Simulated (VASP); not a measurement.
# PbTe: kernels and solvers of the Casida equation on one ground state

PbTe, Fm-3m (no. 225), 2 atoms in the cell. PBE, TDDFT by the Casida equation; PAW potentials Pb_d_GW, Te_GW (PBE set).

## Input

INCAR.step1:
```
SYSTEM = TePb
PREC = Accurate ; ENCUT = 240
ISMEAR = 0 ; SIGMA = 0.02
EDIFF = 1E-7 ; LASPH = .TRUE.
KPAR = 4 ; LWAVE = .TRUE.
LCHARG = .FALSE. ; LOPTICS = .TRUE.
ALGO = Normal ; NBANDS = 23
NEDOS = 2000 ; CSHIFT = 0.1
GGA = PE
```

INCAR.step2:
```
SYSTEM = TePb
PREC = Accurate ; ENCUT = 240
ISMEAR = 0 ; SIGMA = 0.02
EDIFF = 1E-7 ; LASPH = .TRUE.
KPAR = 4 ; LWAVE = .FALSE.
LCHARG = .FALSE. ; ALGO = TDHF
NBANDS = 23 ; NBANDSO = 4
NBANDSV = 4 ; IBSE = 2
NBSEEIG = 4 ; LHARTREE = .TRUE.
LADDER = .FALSE. ; LFXC = .TRUE.
ENCUTGW = 150 ; GGA = PE
PRECFOCK = Fast ; ANTIRES = 0
OMEGAMAX = 25 ; CSHIFT = 0.15
NOMEGA = 1000 ; ISTART = 1
```

INCAR.step3, as INCAR.step2 but for:
```
- ANTIRES = 0
+ ANTIRES = 1
```

INCAR.step4 changes the same tag again: ANTIRES = 2.

INCAR.step5, as INCAR.step4 but for:
```
- LHARTREE = .TRUE.
- LFXC = .TRUE.
- ANTIRES = 2
+ LHARTREE = .FALSE.
+ LFXC = .FALSE.
+ ANTIRES = 0
```

INCAR.step6, as INCAR.step5 but for:
```
- LHARTREE = .FALSE.
- ANTIRES = 0
+ LHARTREE = .TRUE.
+ ANTIRES = 2
```

INCAR.step7, as INCAR.step6 but for:
```
- IBSE = 2
- LFXC = .FALSE.
- ANTIRES = 2
+ IBSE = 3
+ LFXC = .TRUE.
+ ANTIRES = 0
+ BSEPREC = High
```

INCAR.step8, as INCAR.step7 but for:
```
- IBSE = 3
- BSEPREC = High
+ IBSE = 1
```

INCAR.step9, as INCAR.step8 but for:
```
- IBSE = 1
+ IBSE = 0
```

INCAR.step10, as INCAR.step9 but for:
```
- KPAR = 4
```

KPOINTS:
```
k-points
0
Gamma
  6 6 6
```

POSCAR:
```
TePb
1.0
    0.0000000000      3.2310000000      3.2310000000
    3.2310000000      0.0000000000      3.2310000000
    3.2310000000      3.2310000000      0.0000000000
Pb Te
1 1
Direct
    0.0000000000      0.0000000000      0.0000000000
    0.5000000000      0.5000000000      0.5000000000
```

Commands (each step's output is kept before the next begins):
```
cat potpaw_PBE.64/Pb_d_GW/POTCAR potpaw_PBE.64/Te_GW/POTCAR > POTCAR
cp INCAR.step1 INCAR
mpirun -np 4 vasp_std > vasp.out
cp INCAR.step2 INCAR
mpirun -np 4 vasp_std > vasp.out
cp INCAR.step3 INCAR
mpirun -np 4 vasp_std > vasp.out
cp INCAR.step4 INCAR
mpirun -np 4 vasp_std > vasp.out
cp INCAR.step5 INCAR
mpirun -np 4 vasp_std > vasp.out
cp INCAR.step6 INCAR
mpirun -np 4 vasp_std > vasp.out
cp INCAR.step7 INCAR
mpirun -np 4 vasp_std > vasp.out
cp INCAR.step8 INCAR
mpirun -np 4 vasp_std > vasp.out
cp INCAR.step9 INCAR
mpirun -np 4 vasp_std > vasp.out
cp INCAR.step10 INCAR
mpirun -np 1 vasp_std > vasp.out
```

## Result

- Direct gap on the mesh (eV): 0.73
- Gap on the mesh (eV): 0.73
- Bands: 23

One ground state, settings moved in the last step alone:

| Settings | ε at zero frequency | Main peak (eV) | First excitation (eV) | First bright (eV) | Binding (eV) | Time (s) |
|---|---|---|---|---|---|---|
| LOPTICS | 30.81 | 1.92 | – | – | – | 5 |
| full kernel, Tamm-Dancoff | 29.60 | 1.95 | 0.733 | 0.736 | -0.002 | 26 |
| full kernel, ANTIRES 1 | 29.18 | 1.96 | 0.734 | 0.740 | -0.004 | 23 |
| full kernel, ANTIRES 2 | 29.18 | 1.95 | 0.732 | 0.735 | -0.002 | 43 |
| independent particles | 30.07 | 1.94 | 0.731 | 0.731 | 0.000 | 15 |
| RPA: Hartree term alone, ANTIRES 2 | 27.99 | 1.97 | 0.735 | 0.736 | -0.004 | 55 |
| Lanczos (IBSE 3) | 29.60 | 1.95 | – | – | – | 17 |
| time evolution (IBSE 1) | 29.61 | 1.95 | – | – | – | 44 |
| KPAR with the old driver (IBSE 0) | – | – | – | – | – | no result |
| old driver (IBSE 0) on one core | 29.60 | 1.95 | 0.733 | 0.736 | -0.002 | 66 |

Make-up of the lowest excitation:

| k point | From band | To band | Share |
|---|---|---|---|
| 0.500 0.500 0.500 | 11 | 12 | 0.25 |
| 0.500 0.000 0.000 | 11 | 12 | 0.25 |
| 0.000 0.500 0.000 | 11 | 12 | 0.25 |
| 0.000 0.000 0.500 | 11 | 12 | 0.25 |
| 0.000 0.000 -0.333 | 11 | 12 | 0.00 |
| 0.000 0.000 0.333 | 11 | 12 | 0.00 |

Limits: The 6×6×6 mesh is coarse for a spectrum: peaks stand apart that a denser mesh merges, and ε at zero frequency can be far too high in small-gap crystals; spin-orbit coupling is left out, which can matter with atoms this heavy.

VASP 6.6.1 took 298 s on 4 cores (Intel Xeon 6975P-C (Granite Rapids)), a shared host.
